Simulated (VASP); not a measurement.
## B2O: phonons from a supercell

Aim: the phonon dispersion and thermal properties of B2O. The start is a cell from a database of measured crystal structures.

Program: VASP 6.6.1. Level of theory: PBEsol; plane waves and PAW (O, B). Results are calculated unless marked as measured.

## Step 1: The structure

It takes space group P-3m1 (No. 164, trigonal). Conventional cell: a = 2.879 Å, b = 2.879 Å, c = 7.052 Å, α = 90.00°, β = 90.00°, γ = 120.00°. Nearest to O lie 3 B at 1.74 Å. Nearest to B lie 3 B at 1.69 Å. Nearest to B lie 1 B at 1.69 Å and 3 O at 1.74 Å. Farther neighbours and most contacts between anions are not listed.

## Step 2: Relax the host

First cell and atoms are relaxed at a raised cutoff, so that later runs start from this functional's own cell.

The input, INCAR:

```
SYSTEM = B2O
PREC = Accurate
ENCUT = 520
EDIFF = 1E-06
NELM = 120
ISMEAR = 0
SIGMA = 0.05
LREAL = .FALSE.
ALGO = Normal
GGA = PS
NBANDS = 18
LORBIT = 11
LWAVE = .FALSE.
LCHARG = .FALSE.
KPAR = 4
IBRION = 2
NSW = 40
ISIF = 3
EDIFFG = -0.02
POTIM = 0.4
```

The input, POSCAR:

```
B2O
1.0
    2.8790000000      0.0000000000      0.0000000000
   -1.4395000000      2.4932871375      0.0000000000
    0.0000000000      0.0000000000      7.0520000000
O B
2 4
Direct
    0.3333333333      0.6666666667      0.6940000000
    0.6666666667      0.3333333333      0.3060000000
    0.3333333333      0.6666666667      0.9770000000
    0.6666666667      0.3333333333      0.0230000000
    0.0000000000      0.0000000000      0.6200000000
    0.0000000000      0.0000000000      0.3800000000
```

The input, KPOINTS:

```
Automatic mesh
0
Gamma
8 8 3
0 0 0
```

PAW data sets: O and B (PBE family, release 64).

Launch:

```bash
$ mpirun -np 4 vasp_std
```

What it wrote:

```text
[banner, memory and clock lines left out]
running    4 mpi-ranks, on    1 nodes
 distrk:  each k-point on    1 cores,    4 groups
 distr:  one band on    1 cores,    1 groups

 POSCAR found type information on POSCAR O B
 POSCAR found :  2 types and       6 ions
|                                                                             |
|               ----> ADVICE to this user running VASP <----                  |
|                                                                             |
|     You enforced a specific xc type in the INCAR file but a different       |
|     [... a line on the potential file left out ...]
|     I HOPE YOU KNOW WHAT YOU ARE DOING!                                     |
|                                                                             |

 LDA part: xc-table for (Slater+PW92), standard interpolation
 POSCAR, INCAR and KPOINTS ok, starting setup
 FFT: planning ... GRIDC
 FFT: planning ... GRID_SOFT
 FFT: planning ... GRID
 WAVECAR not read
 entering main loop
       N       E                     dE             d eps       ncg     rms          rms(c)
DAV:   1     0.755119310075E+02    0.75512E+02   -0.12470E+04   900   0.124E+03
DAV:   2    -0.390372422721E+02   -0.11455E+03   -0.11141E+03  1200   0.244E+02
DAV:   3    -0.436419917396E+02   -0.46047E+01   -0.45823E+01  1160   0.486E+01
DAV:   4    -0.436724050553E+02   -0.30413E-01   -0.30383E-01  1262   0.423E+00
DAV:   5    -0.436726070139E+02   -0.20196E-03   -0.20193E-03  1142   0.318E-01    0.907E+00
DAV:   6    -0.399506938889E+02    0.37219E+01   -0.73088E+00  1052   0.168E+01    0.445E+00
DAV:   7    -0.397058109458E+02    0.24488E+00   -0.29894E+00  1030   0.782E+00    0.207E+00
DAV:   8    -0.399623582617E+02   -0.25655E+00   -0.48115E+00  1028   0.875E+00    0.257E+00
DAV:   9    -0.396168161841E+02    0.34554E+00   -0.51069E-01  1018   0.416E+00    0.124E+00
DAV:  10    -0.395392092967E+02    0.77607E-01   -0.51573E-01  1072   0.316E+00    0.524E-01
DAV:  11    -0.395491805137E+02   -0.99712E-02   -0.18455E-01  1036   0.168E+00    0.693E-01
DAV:  12    -0.395324610979E+02    0.16719E-01   -0.68940E-02  1046   0.981E-01    0.522E-02
DAV:  13    -0.395325583434E+02   -0.97246E-04   -0.13003E-03  1064   0.237E-01    0.325E-02
DAV:  14    -0.395325644524E+02   -0.61089E-05   -0.26918E-05  1142   0.318E-02    0.250E-02
DAV:  15    -0.395325543028E+02    0.10150E-04   -0.13684E-04  1108   0.608E-02    0.127E-02
DAV:  16    -0.395325471973E+02    0.71055E-05   -0.35379E-05  1012   0.282E-02    0.246E-03
DAV:  17    -0.395325470264E+02    0.17090E-06   -0.87023E-07   520   0.677E-03
   1 F= -.39532547E+02 E0= -.39530999E+02  d E =-.395325E+02
 curvature:   0.00 expect dE= 0.000E+00 dE for cont linesearch  0.000E+00
 trial: gam= 0.00000 g(F)=  0.492E-02 g(S)=  0.134E+01 ort = 0.000E+00 (trialstep = 0.100E+01)
 search vector abs. value=  0.134E+01
 bond charge predicted
       N       E                     dE             d eps       ncg     rms          rms(c)
DAV:   1    -0.425947673904E+02   -0.30622E+01   -0.58736E+01   984   0.692E+01    0.116E+01
DAV:   2    -0.406610686199E+02    0.19337E+01   -0.11799E+01   978   0.258E+01    0.272E+00
DAV:   3    -0.404073386421E+02    0.25373E+00   -0.13914E+00  1040   0.858E+00    0.148E+00
DAV:   4    -0.403732095180E+02    0.34129E-01   -0.11513E-01   990   0.248E+00    0.833E-01
DAV:   5    -0.403621267862E+02    0.11083E-01   -0.33385E-02  1076   0.121E+00    0.280E-01
DAV:   6    -0.403607880489E+02    0.13387E-02   -0.10725E-02   996   0.697E-01    0.149E-01
DAV:   7    -0.403601755687E+02    0.61248E-03   -0.17328E-03   974   0.282E-01    0.258E-02
DAV:   8    -0.403601891741E+02   -0.13605E-04   -0.11403E-04  1066   0.799E-02    0.900E-03
DAV:   9    -0.403601889265E+02    0.24758E-06   -0.37224E-06  1022   0.151E-02
   2 F= -.40360189E+02 E0= -.40358294E+02  d E =-.827642E+00
[... from here on, the cycles between the ionic steps are left out ...]
   3 F= -.40374192E+02 E0= -.40372247E+02  d E =-.841645E+00
   4 F= -.40584105E+02 E0= -.40582892E+02  d E =-.209912E+00
   5 F= -.40695748E+02 E0= -.40694287E+02  d E =-.321556E+00
   6 F= -.40709745E+02 E0= -.40707126E+02  d E =-.335553E+00
   7 F= -.40777740E+02 E0= -.40776405E+02  d E =-.679945E-01
   8 F= -.40781392E+02 E0= -.40779690E+02  d E =-.716468E-01
   9 F= -.40830375E+02 E0= -.40828880E+02  d E =-.489830E-01
  10 F= -.40911556E+02 E0= -.40908395E+02  d E =-.130164E+00
  11 F= -.41008308E+02 E0= -.41006340E+02  d E =-.226916E+00
  12 F= -.41089945E+02 E0= -.41086643E+02  d E =-.816367E-01
  13 F= -.41157272E+02 E0= -.41154378E+02  d E =-.148963E+00
  14 F= -.41219652E+02 E0= -.41217700E+02  d E =-.623800E-01
  15 F= -.41239690E+02 E0= -.41237879E+02  d E =-.824184E-01
  16 F= -.41275935E+02 E0= -.41274756E+02  d E =-.362450E-01
  17 F= -.41284823E+02 E0= -.41283107E+02  d E =-.451329E-01
  18 F= -.41294412E+02 E0= -.41293571E+02  d E =-.547220E-01
  19 F= -.41318467E+02 E0= -.41317455E+02  d E =-.240554E-01
  20 F= -.41324663E+02 E0= -.41323835E+02  d E =-.302512E-01
  21 F= -.41324739E+02 E0= -.41323911E+02  d E =-.303270E-01
  22 F= -.41328045E+02 E0= -.41327217E+02  d E =-.330612E-02
  23 F= -.41328049E+02 E0= -.41327221E+02  d E =-.330983E-02
  24 F= -.41331328E+02 E0= -.41330500E+02  d E =-.327881E-02
  25 F= -.41334207E+02 E0= -.41333379E+02  d E =-.615770E-02
  26 F= -.41334292E+02 E0= -.41333464E+02  d E =-.624272E-02
  27 F= -.41336187E+02 E0= -.41335359E+02  d E =-.189523E-02
  28 F= -.41336187E+02 E0= -.41335359E+02  d E =-.189508E-02
  29 F= -.41336426E+02 E0= -.41335598E+02  d E =-.239431E-03
 trial-energy change:   -0.000239  1 .order   -0.000246   -0.000863    0.000371
 step:   0.8284(harm=  0.8368)  dis= 0.00242  next Energy=   -41.336483 (dE=-0.297E-03)
 bond charge predicted
       N       E                     dE             d eps       ncg     rms          rms(c)
DAV:   1    -0.413364755388E+02   -0.49297E-04   -0.15776E-02   900   0.967E-01    0.333E-02
DAV:   2    -0.413364864339E+02   -0.10895E-04   -0.30926E-04  1094   0.134E-01    0.149E-02
DAV:   3    -0.413364836019E+02    0.28319E-05   -0.11087E-05  1174   0.254E-02    0.711E-03
DAV:   4    -0.413364829781E+02    0.62385E-06   -0.17662E-06   620   0.107E-02
  30 F= -.41336483E+02 E0= -.41335655E+02  d E =-.296217E-03
 curvature:  -0.57 expect dE=-0.165E-04 dE for cont linesearch -0.227E-07
 trial: gam= 0.07096 g(F)=  0.239E-04 g(S)=  0.498E-05 ort =-0.626E-05 (trialstep = 0.112E+01)
 search vector abs. value=  0.330E-04
 reached required accuracy - stopping structural energy minimisation
```

Run time: 2.5 min. Hardware: 4 MPI ranks of AMD EPYC 7R43, shared host; peak memory 0.6 GiB; 10 min of CPU time.

The logs omit lines about the potential files and the build; timing stands in the text.

OUTCAR, selected parts (step 2):

```text
ion  position               nearest neighbor table
   1  0.333  0.667  0.694-   5 1.74   5 1.74   5 1.74   3 2.00
   2  0.667  0.333  0.306-   6 1.74   6 1.74   6 1.74   4 2.00
   3  0.333  0.667  0.977-   4 1.69   4 1.69   4 1.69   1 2.00
   4  0.667  0.333  0.023-   3 1.69   3 1.69   3 1.69   2 2.00
   5  0.000  0.000  0.620-   6 1.69   1 1.74   1 1.74   1 1.74
   6  0.000  0.000  0.380-   5 1.69   2 1.74   2 1.74   2 1.74

  LATTYP: Found a hexagonal cell.
 ALAT       =     2.8790000000
 C/A-ratio  =     2.4494616186

 Subroutine GETGRP returns: Found 12 space group operations
 (whereof 12 operations were pure point group operations)

The static configuration has the point symmetry D_3d.

 Found     25 irreducible k-points:

   k-points           NKPTS =     25   k-points in BZ     NKDIM =     25   number of bands    NBANDS=     18

   dimension x,y,z NGX =    24 NGY =   24 NGZ =   54
   dimension x,y,z NGXF=    48 NGYF=   48 NGZF=  108

   ENCUT  =  520.0 eV  38.22 Ry    6.18 a.u.   5.35  5.35 13.11*2*pi/ulx,y,z

   NELECT =      24.0000    total number of electrons

 k-points in reciprocal lattice and weights: Automatic mesh
   0.00000000  0.00000000  0.00000000       0.005
   0.12500000 -0.00000000  0.00000000       0.031
   0.25000000 -0.00000000  0.00000000       0.031
   0.37500000  0.00000000  0.00000000       0.031
   0.50000000 -0.00000000  0.00000000       0.016
   0.12500000  0.12500000  0.00000000       0.031
   0.25000000  0.12500000  0.00000000       0.062
   0.37500000  0.12500000  0.00000000       0.062
   0.25000000  0.25000000  0.00000000       0.031
[...]
0.25000000  0.25000000  0.33333333       0.062
   0.37500000  0.25000000  0.33333333       0.062

 average (electrostatic) potential at core
       1 -73.3419       2 -73.3419       3 -26.1095       4 -26.1095       5 -29.7639
       6 -29.7639

 E-fermi :   5.7747

 k-point     1 :       0.0000    0.0000    0.0000
  band No.  band energies     occupation
    ...
      7      -0.9212      2.00000
      8      -0.8202      2.00000
      9      -0.8202      2.00000
     10       1.6391      2.00000
     11       3.0350      2.00000
     12       9.1687      0.00000
     13       9.1687      0.00000
     14       9.2428      0.00000
     15       9.5332      0.00000
     16      10.8995      0.00000
    ...

 k-point     2 :       0.1250   -0.0000    0.0000
  band No.  band energies     occupation
    ...
      7      -1.6854      2.00000
      8      -1.3229      2.00000
      9      -1.0960      2.00000
     10       1.9429      2.00000
     11       3.2186      2.00000
     12       7.7282      0.00000
     13       8.3168      0.00000
     14       9.3288      0.00000
     15       9.9759      0.00000
     16      11.0931      0.00000
    ...

 k-point     3 :       0.2500   -0.0000    0.0000
  band No.  band energies     occupation
    ...
      8      -1.7473      2.00000
      9      -1.3666      2.00000
     10       2.6502      2.00000
     11       3.1715      2.00000
     12       4.9141      2.00000
     13       6.8657      0.00000
     14       8.4917      0.00000
     15      10.2890      0.00000
     16      11.4220      0.00000
     17      12.2628      0.00000
    ...

  Total       -0.0195149     -0.0195149      0.0035773      0.0000000      0.0000000      0.0000000
  in kB       -0.6342660     -0.6342660      0.1162674      0.0000000      0.0000000      0.0000000
  external PRESSURE =      -0.3840882 kB  Pullay stress =       0.0000000 kB

  energy-cutoff  :      520.00
  volume of cell :       49.30
      direct lattice vectors                 reciprocal lattice vectors
     2.557802336  0.000000000 -0.000000000     0.390960625  0.225721222 -0.000000000
    -1.278901168  2.215121801  0.000000000    -0.000000000  0.451442444 -0.000000000
    -0.000000000  0.000000000  8.700451659     0.000000000 -0.000000000  0.114936562

 POSITION                                       TOTAL-FORCE (eV/Angst)
 -----------------------------------------------------------------------------------
     -0.00000      1.47675      5.75789        -0.000000      0.000000      0.006684
      1.27890      0.73837      2.94256         0.000000     -0.000000     -0.006684
     -0.00000      1.47675      8.44260         0.000000     -0.000000     -0.010357
      1.27890      0.73837      0.25785        -0.000000      0.000000      0.010357
     -0.00000      0.00000      5.21827         0.000000     -0.000000     -0.012556
     -0.00000      0.00000      3.48218        -0.000000      0.000000      0.012556
 -----------------------------------------------------------------------------------
    total drift:                                0.000000     -0.000000      0.000000

  FREE ENERGIE OF THE ION-ELECTRON SYSTEM (eV)
  ---------------------------------------------------
  free  energy   TOTEN  =       -41.3364829781 eV

  energy  without entropy=      -41.3348267044  energy(sigma->0) =      -41.33565484

 reached required accuracy - stopping structural energy minimisation

 total charge
# of ion       s       p       d       tot
------------------------------------------
    1        1.553   3.569   0.000   5.122
    2        1.553   3.569   0.000   5.122
    3        0.810   1.279   0.000   2.088
    4        0.810   1.279   0.000   2.088
    5        0.656   1.192   0.000   1.847
    6        0.656   1.192   0.000   1.847
--------------------------------------------------
tot          6.037  12.079   0.000  18.116

[... 3 further parts left out ...]
```

CONTCAR:

```
B2O
   1.00000000000000
     2.5578023360973301    0.0000000000000000   -0.0000000000000000
    -1.2789011680486650    2.2151218009224554    0.0000000000000000
    -0.0000000000000000    0.0000000000000000    8.7004516586450116
  O               B
     2     4
Direct
     0.3333333332999970    0.6666666667000030    0.6617918059009016
     0.6666666667000030    0.3333333332999970    0.3382081940990984
     0.3333333332999970    0.6666666667000030    0.9703632116340820
     0.6666666667000030    0.3333333332999970    0.0296367883659180
     0.0000000000000000    0.0000000000000000    0.5997703097426171
     0.0000000000000000    0.0000000000000000    0.4002296902573828
```

The k-mesh is coarse for a metal. The PAW data sets were made with PBE, which is usual practice but a small mismatch for other functionals. The run keeps the 12 symmetry operations of its start, so it cannot find a distortion of lower symmetry.

Step by step (22 of 30):

```csv
step,energy less that of the first step (eV),largest force (eV/Å),pressure (GPa),volume (Å³)
1,0.0000,0.1659,-22.70,50.62
2,-0.8276,0.8634,0.97,43.88
4,-1.0516,0.6228,3.05,43.23
5,-1.1632,0.9334,-2.91,43.36
7,-1.2452,0.9447,2.92,42.85
8,-1.2488,1.0303,4.12,42.74
9,-1.2978,0.9926,5.25,42.81
11,-1.4758,0.5305,12.90,43.11
12,-1.5574,0.7115,9.65,44.16
13,-1.6247,1.0142,3.95,46.28
15,-1.7071,0.9087,-2.39,48.54
16,-1.7434,0.4788,-0.11,48.59
18,-1.7619,0.2679,3.66,48.69
19,-1.7859,0.1271,1.61,49.49
20,-1.7921,0.1808,0.29,50.02
22,-1.7955,0.2104,-0.81,50.15
23,-1.7955,0.2013,-0.78,50.15
24,-1.7988,0.1287,-0.67,49.97
26,-1.8017,0.1510,-0.44,49.58
27,-1.8036,0.0570,0.38,49.25
29,-1.8039,0.0415,-0.19,49.31
30,-1.8039,0.0126,-0.04,49.30
```

```csv
cell as run,before,after,change
a (Å),2.879,2.558,-11.2 %
b (Å),2.879,2.558,-11.2 %
c (Å),7.052,8.700,+23.4 %
volume (Å³/atom),8.44,8.22,-2.6 %
```

The atoms that moved most (Å, as changes of fractional coordinates times the final cell):

```csv
atom,dx,dy,dz,length
O2,0.000,0.000,0.280,0.280
O1,0.000,0.000,-0.280,0.280
B6,0.000,0.000,0.176,0.176
B5,0.000,0.000,-0.176,0.176
B3,0.000,0.000,-0.058,0.058
B4,0.000,0.000,0.058,0.058
```

The relaxed structure:

```
O B
1.0
     2.55780    0.00000    0.00000
    -1.27890    2.21512    0.00000
     0.00000    0.00000    8.70045
O B
2 4
Direct
  0.33333 0.66667 0.66179
  0.66667 0.33333 0.33821
  0.33333 0.66667 0.97036
  0.66667 0.33333 0.02964
  0.00000 0.00000 0.59977
  0.00000 0.00000 0.40023
```

Numbers from this step:

| Item | Value |
| --- | --- |
| electronic cycles | 209 |
| electrons | 24 |
| free energy (TOTEN) | -41.34 eV |
| energy at zero smearing | -41.34 eV |
| Fermi energy | 5.775 eV |
| pressure | -0.03841 GPa |
| labelled metallic, from the levels on this mesh | yes |

The run ended after 30 ionic steps, 1.804 eV below its first step, once forces and stress met EDIFFG = -0.02.

An edge changed by 23 % against the database cell. In a metal the coarse mesh may share the blame.

(Continued in part 2 of 3.)

[Lines on the potential files, build, host, timing and source positions are cut from VASP's logs without a mark.]

[Logs are printed without paths, hosts, clocks, repeated set-up lines and the standing remarks that a program may print on its own settings, such as how far it seeks lower states.]

[Hosts, paths, dates, database ids (printed as entryN), source tags and the programs' standing remarks are cut or masked in the printed files.]

[Runs that stopped without an error message from VASP are left out.]
